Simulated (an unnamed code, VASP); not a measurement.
# Ti2CS in two plane-wave programs

Aim: how closely do two programs agree when they are given the same cell, functional and k mesh? The cell is taken from a series of runs on this material, whose earlier steps may have relaxed, scaled, displaced or heated it; both programs get it as it stands.

Method: plane waves, with VASP 6.6.1 beside it; PBE, in the unnamed code.

### 1. Set-up

Symmetry: P6_3/mmc, No. 194, hexagonal system. The conventional cell has a = 3.210 Å, b = 3.210 Å, c = 11.200 Å, α = 90.00°, β = 90.00°, γ = 120.00°. Nearest to Ti lie 3 C at 2.16 Å and 3 S at 2.51 Å. Nearest to C lie 6 Ti at 2.16 Å. Nearest to S lie 6 Ti at 2.51 Å. Farther neighbours and most contacts between anions are not listed.

As a file:

```cif
data_structure
_symmetry_space_group_name_H-M 'P6_3/mmc'
_symmetry_Int_Tables_number 194
_cell_length_a 3.2100
_cell_length_b 3.2100
_cell_length_c 11.2000
_cell_angle_alpha 90.000
_cell_angle_beta 90.000
_cell_angle_gamma 120.000
_cell_volume 99.94
loop_
_atom_site_label
_atom_site_type_symbol
_atom_site_symmetry_multiplicity
_atom_site_Wyckoff_symbol
_atom_site_fract_x
_atom_site_fract_y
_atom_site_fract_z
_atom_site_occupancy
Ti1 Ti 4 f 0.33333 0.66667 0.09900 1
C1 C 2 a 0.00000 0.00000 0.00000 1
S1 S 2 d 0.66667 0.33333 0.25000 1
```

### 2. The unnamed code: relaxation of cell and atoms, PBE

The unnamed code runs on its default PAW (the set named soft_2) files.

The relaxed volume is the usual yardstick between codes: in a stiff, nearly cubic crystal its relative difference is about their pressure difference at one cell divided by the bulk modulus.

input.yaml reads:

```yaml
crystal:
  lattice:
    - [3.21, 0.0, 0.0]
    - [-1.605, 2.7799415461, 0.0]
    - [0.0, 0.0, 11.2]
  atoms:
    - { symbol: Ti, position: [0.3333333333, 0.6666666667, 0.099] }
    - { symbol: Ti, position: [0.6666666667, 0.3333333333, 0.599] }
    - { symbol: Ti, position: [0.3333333333, 0.6666666667, 0.401] }
    - { symbol: Ti, position: [0.6666666667, 0.3333333333, 0.901] }
    - { symbol: C, position: [0.0, 0.0, 0.0] }
    - { symbol: C, position: [0.0, 0.0, 0.5] }
    - { symbol: S, position: [0.6666666667, 0.3333333333, 0.25] }
    - { symbol: S, position: [0.3333333333, 0.6666666667, 0.75] }
kpoints:
  mp_grid: { grid: [18, 18, 6] }
hamiltonian:
  xc: pbe
scf:
  occupations: { method: methfessel_paxton, width: 0.25 }
output:
  forces: true
  stress: true
  eigenvalues: true
relax:
  adjacent_minimum: "off"
  f_tol: 0.005
  max_steps: 60
  cell: { stress_tol: 0.03 }
```

Started as:

```console
$ dft run input.yaml --threads 8 --pin off --max-ram 16384MiB --backend cpu --events-out ev --progress --plain --runs-dir out
```

Numbers of over 12 decimals in the logs are rounded to 6 here.

Output:

```text
Engine: dft, x86_64-unknown-linux-gnu
Pseudopotentials: kind: paw
Pseudopotential: Ti, paw, valence charge 12, recommended cutoff 420 eV (normal), Ti.paw
Pseudopotential: C, paw, valence charge 4, recommended cutoff 420 eV (normal), C.paw
Pseudopotential: S, paw, valence charge 6, recommended cutoff 420 eV (normal), S.paw
Functional definition: PBE
  parameter kappa = 0.804
  parameter beta = 0.066725
  exchange = pbe_x(kappa = kappa, mu = beta*pi^2/3)
  correlation = pbe_c(beta = beta)
Crystal: 8 atoms, lattice volume = 99.944 Å³
Basis set: ecut = 420 eV, 1993 PW (Γ), exchange–correlation on 48×48×150 points (8 copies of the dense FFT grid, shifted against one another)
Bands: 42, of which v1, the nominal top of the filled ones, is band 34 counted from 1 (33 counted from 0)
Symmetry: 24 space group operations
Space group: P63/mmc (ITA 194), of the structure as read, at distance tolerance 4.6e-5 Å
k-points: 148 of 1944
Non-local potential: Ti, projectors of the file, l = 0: 3, l = 1: 2, l = 2: 3, l = 3: 1
Non-local potential: C, projectors of the file, l = 0: 2, l = 1: 2, l = 2: 1
Non-local potential: S, projectors of the file, l = 0: 2, l = 1: 2, l = 2: 2
PAW form: soft (Blöchl's): semilocal exchange-correlation on the pseudo side does not see the compensation charge
PAW one-centre angular grid: Ti, 590 points (default); XC on 64 Gauss nodes
PAW one-centre angular grid: C, 110 points (default); XC on 64 Gauss nodes
PAW one-centre angular grid: S, 110 points (default); XC on 64 Gauss nodes
Initial density: superposition of atomic densities (neutral atoms: chi_scale 0, normalization atom), corrected by the library's trained network
Initial wavefunctions: pseudopotential atomic-orbital guess
Functional: x = pbe(κ = 0.804, μ = 0.219515), c = pbe(β = 0.066725)
SCF iter   1: F=—  HF=-12314.855941 eV  |F-HF|=—  |Δ(HF+E_count)|=         —  Δρ=1.86e-3  dr2=2.87e-3  ethr=1.77e-3  ⟨swp⟩=4.6  Hψ=22974  notcnv=0
preconditioner: auto → Kerker (q_TF=auto, 2.559 Å⁻¹)  [metal: Δε(μ)=0.001 eV  Ē_g=7.056 eV  σ=0.250 eV  W_gap=0.00  n_scr=38 (ndim 8)  ℏωp=22.3 eV  f_vac=0.000  D(μ)=1.98/eV (n_scr^D=6)]
SCF iter   2: F=—  HF=-12314.853997 eV  |F-HF|=—  |Δ(HF+E_count)|=   1.94e-3  S|Δr|=    0.00e0  Δρ=8.95e-4  dr2=4.56e-4  ethr=4.22e-6  ⟨swp⟩=2.2  Hψ=9839  notcnv=0
SCF iter   3: F=—  HF=-12314.854417 eV  |F-HF|=—  |Δ(HF+E_count)|=   4.20e-4  S|Δr|=    0.00e0  Δρ=2.86e-4  dr2=5.66e-5  ethr=6.71e-7  ⟨swp⟩=2.0  Hψ=8497  notcnv=0
SCF iter   4: F=—  HF=-12314.854457 eV  |F-HF|=—  |Δ(HF+E_count)|=   4.04e-5  S|Δr|=    0.00e0  Δρ=5.33e-5  dr2=6.50e-6  ethr=8.33e-8  ⟨swp⟩=2.0  Hψ=8756  notcnv=0
SCF iter   5: F=—  HF=-12314.854457 eV  |F-HF|=—  |Δ(HF+E_count)|=   1.75e-7  S|Δr|=    0.00e0  Δρ=1.69e-5  dr2=7.87e-7  ethr=9.56e-9  ⟨swp⟩=2.1  Hψ=8168  notcnv=0
SCF iter   6: F=-12314.854457 eV  HF=-12314.854457 eV  |F-HF|=2.55e-8  |Δ(HF+E_count)|=   1.45e-7  S|Δr|=    0.00e0  Δρ=5.61e-6  dr2=4.35e-8  ethr=1.47e-10  ⟨swp⟩=6.4  Hψ=25531  notcnv=0
SCF 1 converged in 6 iterations: F = -12314.854457 eV  dr2 = 4.35e-8
  greatest PAW one-centre occupation: 0.999 electrons in one spin orbital (limit 2), on the Ti atom at site 3 (counted from 0), in its partial waves of l = 0
relax step   1: F+E_penalty+E_count = -12314.85445694 eV  Δ(F+E_penalty+E_count) = +0.000e0 eV  max|allowed force component| = 5.268e-2 eV/Å  Δτ_max = 0.0000 Å  P = +0.282 GPa  Ω = 99.944 Å³  (6 SCF iters, dr2 threshold 1.00e-7 eV, accepted)
[...]
relax step   4: F+E_penalty+E_count = -12314.85762825 eV  Δ(F+E_penalty+E_count) = +7.972e-6 eV  max|allowed force component| = 8.274e-3 eV/Å  Δτ_max = 0.0006 Å  P = +0.036 GPa  Ω = 100.015 Å³  energy of the carried Pulay correction = -5.011e-5 eV  (6 SCF iters, dr2 threshold 3.81e-9 eV, rejected (line search))
[...]
relax step   5: F+E_penalty+E_count = -12314.85762940 eV  Δ(F+E_penalty+E_count) = +6.829e-6 eV  max|allowed force component| = 1.190e-3 eV/Å  Δτ_max = 0.0002 Å  P = +0.009 GPa  Ω = 100.023 Å³  energy of the carried Pulay correction = -5.583e-5 eV  (7 SCF iters, accepted)
[...]
relax step   6: F+E_penalty+E_count = -12314.85770093 eV  Δ(F+E_penalty+E_count) = -7.153e-5 eV  max|allowed force component| = 1.230e-3 eV/Å  Δτ_max = 0.0000 Å  P = +0.010 GPa  Ω = 100.023 Å³  stress off target by 1.63e-2 GPa  SCF on the basis re-selected at this cell (its energy is not comparable with the rows above)  (4 SCF iters)
basis re-selected at this cell: Δ(F+E_penalty+E_count) = -7.153e-5 eV, ΔP = +0.001 GPa vs the last step (what re-selecting the basis moved, of the pressure what is left beyond the Pulay correction that the steps carried, after the strain that the cell walked since its last selection, with what the two solves' SCF thresholds leave and, on support functions, any second-order correction that the steps lacked; it is no measure of the basis error at this ecutwfc). The dense FFT grid was sized anew with the basis: this SCF ran on 24×24×80 points, the steps before it on 24×24×75, so part of this shift can come from that change (see relax.cell in the input reference). [rest of the remark cut]
SCF converged after 4 iterations
Stability not checked: this state was not tested for a lower state beside it, because cold or Methfessel-Paxton smearing, or corrected tetrahedra, fill the levels in a way that the test cannot read (fill_not_monotonic; see scf.lower_state_search)
Free energy (F): -12314.857701 eV
Harris-Foulkes:  -12314.857701 eV  (|F-HF|=7.64e-11)
Internal energy: -12314.865955 eV  (E = F + TS)
E sigma→0 (E₀):  -12314.859765 eV
Entropy (-TS):   0.008255 eV (1.032 meV/atom)
Fermi energy:    14.308496 eV
--- Per-component energies (eV) ---
  E_band       = -487.280905
  E_kinetic    = 1491.984987
  E_local      = -3633.107341  (includes V_loc(G=0)·N_el)
  E_nonlocal   = 135.992359
  E_hartree    = 1507.201625
  E_xc         = -689.008915
  E_vxc        = -793.957434  (∫ρ·V_xc dr)
  E_paw        = -5586.744475  (= ΣΔE_a)
  E_vpaw       = -702.597331  (= ΣTr[D̂ρ^β])
  E_aug_tail   = 0.000515  (compensation charges beyond the density's cutoff)
  E_ewald      = -5541.184710
  E_smearing   = 0.008255  (= −TS)
  E_closure    = 0.000000  (closes the sum)
  Σ components = -12314.857701   (vs F -12314.857701, Δ=0.00e0)
--- Forces (eV/Å), atoms counted from 1 ---
  atom   1  Ti     0.00000000     0.00000000    -0.00122958
  atom   2  Ti     0.00000000    -0.00000000    -0.00122958
  atom   3  Ti     0.00000000     0.00000000     0.00122958
  atom   4  Ti     0.00000000    -0.00000000     0.00122958
  atom   5  C     -0.00000000     0.00000000     0.00000000
  atom   6  C     -0.00000000     0.00000000     0.00000000
  atom   7  S      0.00000000    -0.00000000     0.00000000
  atom   8  S     -0.00000000     0.00000000     0.00000000
  max |Σ_I F_I| component: 4.63e-17 eV/Å
--- Stress (GPa, compression-positive) ---
        0.006460       0.000000       0.000000
        0.000000       0.006460       0.000000
        0.000000       0.000000       0.016337
  P = ⅓ Tr σ = 0.0098 GPa (0.098 kbar)
--- Band table (eV; the first three rows and the last of 148) ---
  k-point 0: bands = [... 30 lower, 13.7018, 13.7018, 14.0770, 14.2064, 14.2064, 14.3898, 14.3898, 15.1849, ... 4 higher]
  k-point 1: bands = [... 30 lower, 13.5235, 13.5235, 14.2010, 14.2221, 14.2221, 14.4130, 14.4130, 15.2225, ... 4 higher]
  k-point 2: bands = [... 30 lower, 13.1670, 13.1670, 14.2665, 14.2665, 14.3925, 14.3925, 14.4685, 15.0220, ... 4 higher]
  k-point 147: bands = [... 30 lower, 11.4900, 11.4900, 14.2230, 14.2230, 14.9369, 14.9369, 15.5529, 15.5529, ... 4 higher]
--- Relaxed structure (5 steps of the walk, 3 accepted, 1 SCFs on fresh bases) ---
  F+E_penalty+E_count = -12314.85770093 eV   max|allowed force component| = 1.230e-3 eV/Å   (the final SCF, on the basis selected at the relaxed cell)
  cell:  # Å, volume = 100.0234 Å³
    - [3.202740, 0.0, 0.0]
    - [-1.601370, 2.773655, 0.0]
    - [0.0, 0.0, 11.259714]
  atoms:
    - { symbol: Ti, position: [0.333333, 0.666667, 0.099132] }
    - { symbol: Ti, position: [0.666667, 0.333333, 0.599132] }
    - { symbol: Ti, position: [0.333333, 0.666667, 0.400868] }
    - { symbol: Ti, position: [0.666667, 0.333333, 0.900868] }
    - { symbol: C, position: [0, 0, 0] }
    - { symbol: C, position: [0, 0, 0.5] }
    - { symbol: S, position: [0.666667, 0.333333, 0.25] }
    - { symbol: S, position: [0.333333, 0.666667, 0.750000] }
```

Wall time 38 s (8 threads of Intel Xeon at 2.70GHz, shared host); peak memory 0.94 GiB.

The column dr2 measures how far the density is from self-consistency, as an energy; F and HF (Harris–Foulkes) agree once it is small.

[end of part 1 of 2]

[Lines on the potential files, build, host, timing and source positions are cut from VASP's logs without a mark.]

[Logs are printed without paths, hosts, clocks, repeated set-up lines and the standing remarks that a program may print on its own settings, such as how far it seeks lower states.]

[Hosts, paths, dates, database ids (printed as entryN), source tags and the programs' standing remarks are cut or masked in the printed files.]

[VASP runs that did not converge can be left out without a line of their own.]
